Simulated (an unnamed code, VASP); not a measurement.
# HgBr (Kuzminite) in two plane-wave programs

One calculation is typed for both programs; each brings its own data sets and cutoff. How far apart do they land? The cell is taken from a series of VASP runs on this material, whose earlier steps may have relaxed, scaled or displaced it; both programs get it as it stands.

Calculated with the unnamed code; plane waves, with VASP 6.6.1 beside it; relaxation of cell and atoms at LDA.

## (1) Starting point

The structure is tetragonal, space group I4/mmm (No. 139). The conventional cell has a = 4.455 Å, b = 4.455 Å, c = 11.149 Å, α = 90.00°, β = 90.00°, γ = 90.00°. Hg has 1 Hg at 2.58 Å and 5 Br at 2.58 to 3.18 Å nearest. Nearest to Br lie 5 Hg at 2.58 to 3.18 Å. Farther neighbours and most contacts between anions are not listed.

## (2) the unnamed code: relaxation of cell and atoms, LDA

The unnamed code runs on its default PAW (the set named soft_2) files.

The relaxed volume is the usual yardstick between codes: its relative difference is about their pressure difference at one cell divided by the bulk modulus.

Input file input.yaml:

```yaml
crystal:
  lattice:
    - [-2.2274781081, 2.2274781081, 5.5745601751]
    - [2.2274781081, -2.2274781081, 5.5745601751]
    - [2.2274781081, 2.2274781081, -5.5745601751]
  atoms:
    - { symbol: Hg, position: [0.8844134644, 0.8844134644, 0.0] }
    - { symbol: Hg, position: [0.1155865356, 0.1155865356, 0.0] }
    - { symbol: Br, position: [0.653022575, 0.653022575, 0.0] }
    - { symbol: Br, position: [0.346977425, 0.346977425, 0.0] }
hamiltonian:
  xc: lda
  pseudopotentials: { kind: paw }
kpoints:
  mp_grid: { grid: [6, 6, 6] }
scf:
  occupations: { method: gaussian, width: 0.03 }
relax:
  f_tol: 0.01
  max_steps: 60
  cell: { stress_tol: 0.05 }
output:
  forces: true
  stress: true
  write_density: true
  write_potential: true
  elf: true
  volumetric_format: npy
```

On the command line:

```bash
$ dft run input.yaml --threads 4 --pin off --max-ram 9216MiB --backend cpu --events-out ev --progress --plain --runs-dir out
```

Numbers of over 12 decimals in the logs are rounded to 6 here.

Log:

```text
Engine: dft, aarch64-unknown-linux-gnu
Pseudopotentials: kind: paw
Pseudopotential: Hg, paw, valence charge 20, recommended cutoff 420 eV (normal), Hg.paw
Pseudopotential: Br, paw, valence charge 7, recommended cutoff 420 eV (normal), Br.paw
Functional definition: SPW92
  exchange = slater_x
  correlation = pw_c
Crystal: 4 atoms, lattice volume = 110.636 Å³
Basis set: ecut = 420 eV, 2155 PW (Γ)
Bands: 33, of which v1, the nominal top of the filled ones, is band 27 counted from 1 (26 counted from 0)
Symmetry: 16 space group operations
Space group: I4/mmm (ITA 139), of the structure as read, at distance tolerance 4.8e-5 Å
k-points: 30 of 216
Non-local potential: Hg, projectors of the file, l = 0: 3, l = 1: 2, l = 2: 2, l = 3: 1
Non-local potential: Br, projectors of the file, l = 0: 2, l = 1: 2, l = 2: 2
PAW form: soft (Blöchl's): semilocal exchange-correlation on the pseudo side does not see the compensation charge
PAW frozen core: Hg, regenerated for the run's functional, and the local potential with it (the file was generated under x = pbe(κ = 0.804, μ = 0.219515), c = pbe(β = 0.066725))
PAW frozen core: Br, regenerated for the run's functional, and the local potential with it (the file was generated under x = pbe(κ = 0.804, μ = 0.219515), c = pbe(β = 0.066725))
PAW one-centre angular grid: Hg, 590 points (default); XC on 64 Gauss nodes
PAW one-centre angular grid: Br, 110 points (default); XC on 64 Gauss nodes
Initial density: superposition of atomic densities (neutral atoms: chi_scale 0, normalization atom), corrected by the library's trained network
Initial wavefunctions: pseudopotential atomic-orbital guess
Functional: x = slater, c = lda
SCF iter   1: F=—  HF=-32434.056052 eV  |F-HF|=—  |Δ(HF+E_count)|=         —  Δρ=4.56e-3  dr2=1.76e-2  ethr=1.77e-3  ⟨swp⟩=7.1  Hψ=4398  notcnv=0  defer=1
preconditioner: auto → Resta (q_TF=auto, 2.421 Å⁻¹)  ε∞=5.1  [insulator: Δε(μ)=1.400 eV  Ē_g=10.735 eV  σ=0.030 eV  W_gap=1.00  n_scr=32 (ndim 8)  ℏωp=21.8 eV  f_vac=0.053  D(μ)=0.00/eV (n_scr^D=0)  ε∞_Penn≈5.1]
SCF iter   2: F=—  HF=-32434.053288 eV  |F-HF|=—  |Δ(HF+E_count)|=   2.76e-3  Δρ=2.44e-3  dr2=5.27e-3  ethr=3.27e-5  ⟨swp⟩=2.0  Hψ=1810  notcnv=0  defer=26
SCF iter   3: F=—  HF=-32434.051840 eV  |F-HF|=—  |Δ(HF+E_count)|=   1.45e-3  Δρ=4.88e-4  dr2=2.60e-4  ethr=9.76e-6  ⟨swp⟩=2.2  Hψ=1253  notcnv=0  defer=26
SCF iter   4: F=—  HF=-32434.051826 eV  |F-HF|=—  |Δ(HF+E_count)|=   1.38e-5  Δρ=1.50e-4  dr2=2.60e-5  ethr=4.81e-7  ⟨swp⟩=2.6  Hψ=1576  notcnv=0  defer=26
SCF iter   5: F=—  HF=-32434.051899 eV  |F-HF|=—  |Δ(HF+E_count)|=   7.29e-5  Δρ=3.53e-5  dr2=2.14e-6  ethr=4.82e-8  ⟨swp⟩=2.0  Hψ=1411  notcnv=0  defer=26
SCF iter   6: F=—  HF=-32434.051899 eV  |F-HF|=—  |Δ(HF+E_count)|=   2.32e-7  Δρ=1.33e-5  dr2=2.08e-7  ethr=3.96e-9  ⟨swp⟩=2.0  Hψ=1466  notcnv=0  defer=26
SCF iter   7: F=-32434.051899 eV  HF=-32434.051899 eV  |F-HF|=1.48e-9  |Δ(HF+E_count)|=   3.95e-8  Δρ=2.21e-6  dr2=6.33e-9  ethr=1.85e-10  ⟨swp⟩=9.0  Hψ=6670  notcnv=0
SCF 1 converged in 7 iterations: F = -32434.051899 eV  dr2 = 6.33e-9
  greatest PAW one-centre occupation: 1.000 electrons in one spin orbital (limit 2), on the Hg atom at site 1 (counted from 0), in its partial waves of l = 0
relax step   1: F+E_penalty+E_count = -32434.05189908 eV  Δ(F+E_penalty+E_count) = +0.000e0 eV  max|allowed force component| = 8.223e-2 eV/Å  Δτ_max = 0.0000 Å  P = -0.507 GPa  Ω = 110.636 Å³  (7 SCF iters, dr2 threshold 1.00e-7 eV, accepted)
[...]
relax step   2: F+E_penalty+E_count = -32434.05302569 eV  Δ(F+E_penalty+E_count) = -1.127e-3 eV  max|allowed force component| = 1.912e-1 eV/Å  Δτ_max = 0.0122 Å  P = +0.323 GPa  Ω = 109.570 Å³  energy of the carried Pulay correction = +2.151e-4 eV  (5 SCF iters, dr2 threshold 4.00e-7 eV, accepted)
[...]
relax step   3: F+E_penalty+E_count = -32434.05497572 eV  Δ(F+E_penalty+E_count) = -1.950e-3 eV  max|allowed force component| = 1.731e-2 eV/Å  Δτ_max = 0.0109 Å  P = +0.030 GPa  Ω = 109.922 Å³  energy of the carried Pulay correction = +1.439e-4 eV  (4 SCF iters, dr2 threshold 4.00e-7 eV, accepted)
[...]
relax step   4: F+E_penalty+E_count = -32434.05501517 eV  Δ(F+E_penalty+E_count) = -3.945e-5 eV  max|allowed force component| = 1.793e-3 eV/Å  Δτ_max = 0.0046 Å  P = -0.033 GPa  Ω = 110.286 Å³  energy of the carried Pulay correction = +7.045e-5 eV  (5 SCF iters, dr2 threshold 1.87e-8 eV, accepted)
[...]
relax step   5: F+E_penalty+E_count = -32434.05505912 eV  Δ(F+E_penalty+E_count) = -4.394e-5 eV  max|allowed force component| = 3.287e-3 eV/Å  Δτ_max = 0.0030 Å  P = -0.005 GPa  Ω = 110.302 Å³  energy of the carried Pulay correction = +6.721e-5 eV  (4 SCF iters, dr2 threshold 2.91e-8 eV, accepted)
[...]
relax step   6: F+E_penalty+E_count = -32434.05496815 eV  Δ(F+E_penalty+E_count) = +9.097e-5 eV  max|allowed force component| = 3.284e-3 eV/Å  Δτ_max = 0.0000 Å  P = -0.004 GPa  Ω = 110.302 Å³  stress off target by 7.78e-3 GPa  SCF on the basis re-selected at this cell (its energy is not comparable with the rows above)  (5 SCF iters)
basis re-selected at this cell: Δ(F+E_penalty+E_count) = +9.097e-5 eV, ΔP = +0.001 GPa vs the last step (what re-selecting the basis moved, of the pressure what is left beyond the Pulay correction that the steps carried, after the strain that the cell walked since its last selection, with what the two solves' SCF thresholds leave and, on support functions, any second-order correction that the steps lacked; it is no m [...]
SCF converged after 5 iterations
Free energy (F): -32434.054968 eV
Harris-Foulkes:  -32434.054968 eV  (|F-HF|=3.64e-12)
Internal energy: -32434.054968 eV  (E = F + TS)
E sigma→0 (E₀):  -32434.054968 eV
Fermi energy:    7.868509 eV
--- Per-component energies (eV) ---
  E_band       = -1023.242549
  E_kinetic    = 1476.116097
  E_local      = -7261.347527  (includes V_loc(G=0)·N_el)
  E_nonlocal   = 305.735170
  E_hartree    = 3054.691815
  E_xc         = -959.080766
  E_vxc        = -732.126505  (∫ρ·V_xc dr)
  E_paw        = -23632.829133  (= ΣΔE_a)
  E_vpaw       = -921.005250  (= ΣTr[D̂ρ^β])
  E_aug_tail   = 0.001743  (compensation charges beyond the density's cutoff)
  E_ewald      = -5418.907577
  E_core_change = 1.565208  (= ΣΔE_core)
  E_smearing   = -0.000000  (= −TS)
  E_closure    = 0.000000  (closes the sum)
  Σ components = -32434.054968   (vs F -32434.054968, Δ=0.00e0)
--- Forces (eV/Å), atoms counted from 1 ---
  atom   1  Hg     0.00000000     0.00000000    -0.00328443
  atom   2  Hg     0.00000000    -0.00000000     0.00328443
  atom   3  Br     0.00000000     0.00000000     0.00169056
  atom   4  Br     0.00000000     0.00000000    -0.00169056
  max |Σ_I F_I| component: 8.67e-19 eV/Å
--- Stress (GPa, compression-positive) ---
       -0.007777      -0.000000       0.000000
       -0.000000      -0.007777      -0.000000
        0.000000       0.000000       0.002598
  P = ⅓ Tr σ = -0.0043 GPa (-0.043 kbar)
--- Band table (eV; the first three rows and the last of 30) ---
  k-point 0: bands = [... 23 lower, 5.0080, 5.0080, 5.4453, 5.4453, 9.8946, 12.9719, 12.9719, 13.7296, ... 2 higher]
  k-point 1: bands = [... 23 lower, 4.8292, 5.3211, 5.9844, 6.5051, 10.1179, 11.2047, 12.2005, 14.0084, ... 2 higher]
  k-point 2: bands = [... 23 lower, 4.4626, 4.9886, 5.6827, 6.2855, 10.1975, 11.7952, 12.1401, 13.3209, ... 2 higher]
  k-point 29: bands = [... 23 lower, 4.4224, 5.7649, 5.7649, 6.1470, 9.2478, 11.9283, 13.2248, 14.4860, ... 2 higher]
--- Relaxed structure (5 steps of the walk, 5 accepted, 1 SCFs on fresh bases) ---
  F+E_penalty+E_count = -32434.05496815 eV   max|allowed force component| = 3.284e-3 eV/Å   (the final SCF, on the basis selected at the relaxed cell)
  cell:  # Å, volume = 110.3022 Å³
    - [-2.231117, 2.231117, 5.539613]
    - [2.231117, -2.231117, 5.539613]
    - [2.231117, 2.231117, -5.539613]
  atoms:
    - { symbol: Hg, position: [0.884516, 0.884516, 0] }
    - { symbol: Hg, position: [0.115484, 0.115484, 0] }
    - { symbol: Br, position: [0.653287, 0.653287, 0] }
    - { symbol: Br, position: [0.346713, 0.346713, 0] }
```

Elapsed: 9.2 s, on 4 threads of Arm Neoverse V2, shared host; peak memory 0.46 GiB; 32 s of CPU time.

## (3) VASP: relaxation of cell and atoms, LDA

The same cell, functional (in two slightly different forms), mesh and smearing now go to VASP, with its own data sets and cutoff.

Lines of VASP's logs that name or quote its potential files are left out.

Input file INCAR:

```
SYSTEM = HgBr
PREC = Accurate
ENCUT = 450
EDIFF = 1E-07
NELM = 100
ISMEAR = 0
SIGMA = 0.03
LREAL = .FALSE.
ALGO = Normal
GGA = CA
NBANDS = 25
LORBIT = 11
LWAVE = .FALSE.
LCHARG = .FALSE.
KPAR = 4
IBRION = 2
NSW = 50
ISIF = 3
EDIFFG = -0.002
```

Input file POSCAR:

```
HgBr
1.0
   -2.2274781081      2.2274781081      5.5745601751
    2.2274781081     -2.2274781081      5.5745601751
    2.2274781081      2.2274781081     -5.5745601751
Hg Br
2 2
Direct
    0.8844134644      0.8844134644      0.0000000000
    0.1155865356      0.1155865356      0.0000000000
    0.6530225750      0.6530225750      0.0000000000
    0.3469774250      0.3469774250      0.0000000000
```

Input file KPOINTS:

```
Automatic mesh
0
Gamma
6 6 6
0 0 0
```

Potentials, in the order of the species: Hg and Br (LDA family, release 64).

On the command line:

```bash
$ mpirun -np 4 vasp_std
```

Log:

```text
[banner, memory and clock lines left out]
running    4 mpi-ranks, on    1 nodes
 distrk:  each k-point on    1 cores,    4 groups
 distr:  one band on    1 cores,    1 groups

 POSCAR found type information on POSCAR HgBr
 POSCAR found :  2 types and       4 ions
 LDA part: xc-table for (Slater(with rela. corr.)+CA(PZ))
 , standard interpolation
 POSCAR, INCAR and KPOINTS ok, starting setup
 FFT: planning ... GRIDC
 FFT: planning ... GRID_SOFT
 FFT: planning ... GRID
 WAVECAR not read
 entering main loop
       N       E                     dE             d eps       ncg     rms          rms(c)
DAV:   1     0.256432796254E+03    0.25643E+03   -0.16531E+04  1500   0.122E+03
DAV:   2     0.666247581955E+01   -0.24977E+03   -0.24146E+03  1737   0.306E+02
DAV:   3    -0.812205064800E+01   -0.14785E+02   -0.14728E+02  1798   0.728E+01
DAV:   4    -0.824999394426E+01   -0.12794E+00   -0.12783E+00  1631   0.679E+00
DAV:   5    -0.825079614002E+01   -0.80220E-03   -0.80213E-03  1822   0.553E-01    0.984E+00
DAV:   6    -0.772179844106E+01    0.52900E+00   -0.99433E-01  1921   0.121E+01    0.725E+00
DAV:   7    -0.769229242374E+01    0.29506E-01   -0.45193E-01  1588   0.406E+00    0.294E+00
DAV:   8    -0.768578056811E+01    0.65119E-02   -0.85666E-02  1605   0.298E+00    0.441E-01
DAV:   9    -0.768405250038E+01    0.17281E-02   -0.10917E-02  1659   0.124E+00    0.135E-01
DAV:  10    -0.768398368279E+01    0.68818E-04   -0.76192E-04  1695   0.214E-01    0.485E-02
DAV:  11    -0.768397397667E+01    0.97061E-05   -0.17588E-04  1677   0.115E-01    0.308E-02
DAV:  12    -0.768397202413E+01    0.19525E-05   -0.26057E-05  1605   0.313E-02    0.127E-02
DAV:  13    -0.768397150764E+01    0.51649E-06   -0.28403E-06  1622   0.138E-02    0.476E-03
DAV:  14    -0.768397140368E+01    0.10396E-06   -0.90664E-07  1729   0.773E-03    0.882E-04
DAV:  15    -0.768397139644E+01    0.72364E-08   -0.12527E-07   887   0.320E-03
   1 F= -.76839714E+01 E0= -.76839714E+01  d E =-.768397E+01
[...]
2 F= -.76839735E+01 E0= -.76839735E+01  d E =-.214989E-05
[...]
3 F= -.76839736E+01 E0= -.76839736E+01  d E =-.219448E-05
 curvature:  -0.30 expect dE=-0.617E-06 dE for cont linesearch -0.428E-07
 ZBRENT: interpolating
 opt :   0.6813  next Energy=    -7.683974 (dE=-0.224E-05)
 bond charge predicted
       N       E                     dE             d eps       ncg     rms          rms(c)
DAV:   1    -0.768397430546E+01   -0.67590E-06   -0.16607E-05  1582   0.364E-02    0.645E-03
DAV:   2    -0.768397358767E+01    0.71780E-06   -0.18283E-06  1537   0.139E-02    0.217E-03
DAV:   3    -0.768397351386E+01    0.73810E-07   -0.21800E-07   812   0.350E-03
   4 F= -.76839735E+01 E0= -.76839735E+01  d E =-.211742E-05
 curvature:  -0.34 expect dE=-0.478E-06 dE for cont linesearch -0.132E-07
 trial: gam= 0.19508 g(F)=  0.138E-06 g(S)=  0.127E-05 ort = 0.438E-06 (trialstep = 0.936E+00)
 search vector abs. value=  0.176E-05
 reached required accuracy - stopping structural energy minimisation
```

Parts of OUTCAR (step 3):

```text
ion  position               nearest neighbor table
   1  0.884  0.884  0.000-   2 2.58   3 2.58   4 3.18   4 3.18   4 3.18   4 3.18
   2  0.116  0.116  0.000-   1 2.58   4 2.58   3 3.18   3 3.18   3 3.18   3 3.18
   3  0.653  0.653  0.000-   1 2.58   2 3.18   2 3.18   2 3.18   2 3.18
   4  0.347  0.347  0.000-   2 2.58   1 3.18   1 3.18   1 3.18   1 3.18

  LATTYP: Found a body centered tetragonal cell.
 ALAT       =     4.4549562162
 C/A-ratio  =     2.5026329798

 Subroutine GETGRP returns: Found 16 space group operations
 (whereof 16 operations were pure point group operations)

The static configuration has the point symmetry D_4h.

 Found     30 irreducible k-points:

   k-points           NKPTS =     30   k-points in BZ     NKDIM =     30   number of bands    NBANDS=     25

   dimension x,y,z NGX =    48 NGY =   48 NGZ =   48
   dimension x,y,z NGXF=    96 NGYF=   96 NGZF=   96

   ENCUT  =  450.0 eV  33.07 Ry    5.75 a.u.  11.08 11.08 11.08*2*pi/ulx,y,z

   NELECT =      38.0000    total number of electrons

 k-points in reciprocal lattice and weights: Automatic mesh
   0.00000000  0.00000000  0.00000000       0.005
   0.16666667  0.00000000 -0.00000000       0.037
   0.33333333  0.00000000 -0.00000000       0.037
   0.50000000  0.00000000  0.00000000       0.019
   0.16666667  0.16666667  0.00000000       0.037
   0.33333333  0.16666667  0.00000000       0.074
   0.50000000  0.16666667 -0.00000000       0.074
  -0.33333333  0.16666667  0.00000000       0.074
  -0.16666667  0.16666667  0.00000000       0.019
[...]
-0.33333333 -0.33333333  0.33333333       0.009
   0.50000000  0.50000000  0.50000000       0.005

 average (electrostatic) potential at core
       1 -41.5644       2 -41.5644       3 -70.0772       4 -70.0772

 E-fermi :   1.1213

 k-point     1 :       0.0000    0.0000    0.0000
  band No.  band energies     occupation
    ...
     15      -2.2638      2.00000
     16      -1.1650      2.00000
     17      -1.1650      2.00000
     18      -0.7219      2.00000
     19      -0.7219      2.00000
     20       3.6306      0.00000
     21       6.8782      0.00000
     22       6.8782      0.00000
     23       7.5526      0.00000
     24       7.5688      0.00000
    ...

 k-point     2 :       0.1667    0.0000   -0.0000
  band No.  band energies     occupation
    ...
     15      -1.9405      2.00000
     16      -1.0338      2.00000
     17      -0.7765      2.00000
     18      -0.5484      2.00000
     19      -0.0159      2.00000
     20       3.5344      0.00000
     21       5.4916      0.00000
     22       6.4747      0.00000
     23       7.5517      0.00000
     24       8.1598      0.00000
    ...

 k-point     3 :       0.3333    0.0000   -0.0000
  band No.  band energies     occupation
    ...
     15      -1.2050      2.00000
     16      -0.6877      2.00000
     17      -0.3229      2.00000
     18      -0.2821      2.00000
     19       0.8253      2.00000
     20       3.4840      0.00000
     21       4.3259      0.00000
     22       5.9476      0.00000
     23       6.6598      0.00000
     24       8.1722      0.00000
    ...

  Total        0.0049641      0.0049641     -0.0074634      0.0000000      0.0000000      0.0000000
  in kB        0.0718673      0.0718673     -0.1080507      0.0000000      0.0000000      0.0000000
  external PRESSURE =       0.0118946 kB  Pullay stress =       0.0000000 kB

  energy-cutoff  :      450.00
  volume of cell :      110.67
      direct lattice vectors                 reciprocal lattice vectors
    -2.227698686  2.227698686  5.575059819     0.000000000  0.224446871  0.089685136
     2.227698686 -2.227698686  5.575059819     0.224446871  0.000000000  0.089685136
     2.227698686  2.227698686 -5.575059819     0.224446871  0.224446871  0.000000000

 POSITION                                       TOTAL-FORCE (eV/Angst)
 -----------------------------------------------------------------------------------
      0.00000      0.00000      9.86130        -0.000000     -0.000000      0.000262
      0.00000      0.00000      1.28882        -0.000000     -0.000000     -0.000262
      0.00000      0.00000      7.28128         0.000000      0.000000      0.001166
      0.00000      0.00000      3.86884         0.000000      0.000000     -0.001166
 -----------------------------------------------------------------------------------
    total drift:                               -0.000000      0.000000      0.000000

  FREE ENERGIE OF THE ION-ELECTRON SYSTEM (eV)
  ---------------------------------------------------
  free  energy   TOTEN  =        -7.6839735139 eV

  energy  without entropy=       -7.6839735139  energy(sigma->0) =       -7.68397351

 reached required accuracy - stopping structural energy minimisation

 total charge
# of ion       s       p       d       tot
------------------------------------------
    1        0.806   0.277   9.371  10.454
    2        0.806   0.277   9.371  10.454
    3        1.623   3.180   0.021   4.825
    4        1.623   3.180   0.021   4.825
--------------------------------------------------
tot          4.859   6.915  18.783  30.557

[... 3 further parts left out ...]
```

## (4) Differences

Known differences besides the potentials themselves: the two LDA forms differ slightly; both relaxations stop at a tolerance, which leaves soft axes loose, and VASP keeps its plane-wave basis; the data sets hold 54 valence electrons in the unnamed code (default PAW (the set named soft_2) files) and 38 in VASP; the cutoff is 420 eV in the unnamed code and 450 eV in VASP; VASP's log shows a relativistic correction to its local exchange, the unnamed code's none; the unnamed code adds a Pulay correction to the stress that steers its cell, VASP none. Total energies have different zeros and are not compared.

The two programs side by side:

```tsv
quantity	unnamed code	VASP	difference
volume (Å³)	110.30	110.67	-0.33 %
edge a after relaxation, in the typed setting (Å)	6.375	6.404	-0.44 %
```

The walks stopped with 0.00 GPa left in the unnamed code and 0.00 GPa in VASP; each walk ends within a tolerance, so the volume difference is uncertain by about these residues over the bulk modulus, most in soft cells.

## (5) Outcome

| Property | Result |
| --- | --- |
| difference in edge a after relaxation, in the typed setting (relaxation of cell and atoms, LDA) | -0.44 % |

In words: The difference in edge a after relaxation, in the typed setting is -0.44 % (relaxation of cell and atoms, LDA), within the 1.2 % picked in this series as the mark of a large difference, as far as the stopping tolerances let one tell. Such differences can come from data sets, numerical settings and the points named under the comparisons, not from the functional's error against experiment.

[Lines on the potential files, build, host, timing and source positions are cut from VASP's logs without a mark.]

[Logs are printed without paths, hosts, clocks, repeated set-up lines and the standing remarks that a program may print on its own settings, such as how far it seeks lower states.]

[Hosts, paths, dates, database ids (printed as entryN), source tags and the programs' standing remarks are cut or masked in the printed files.]
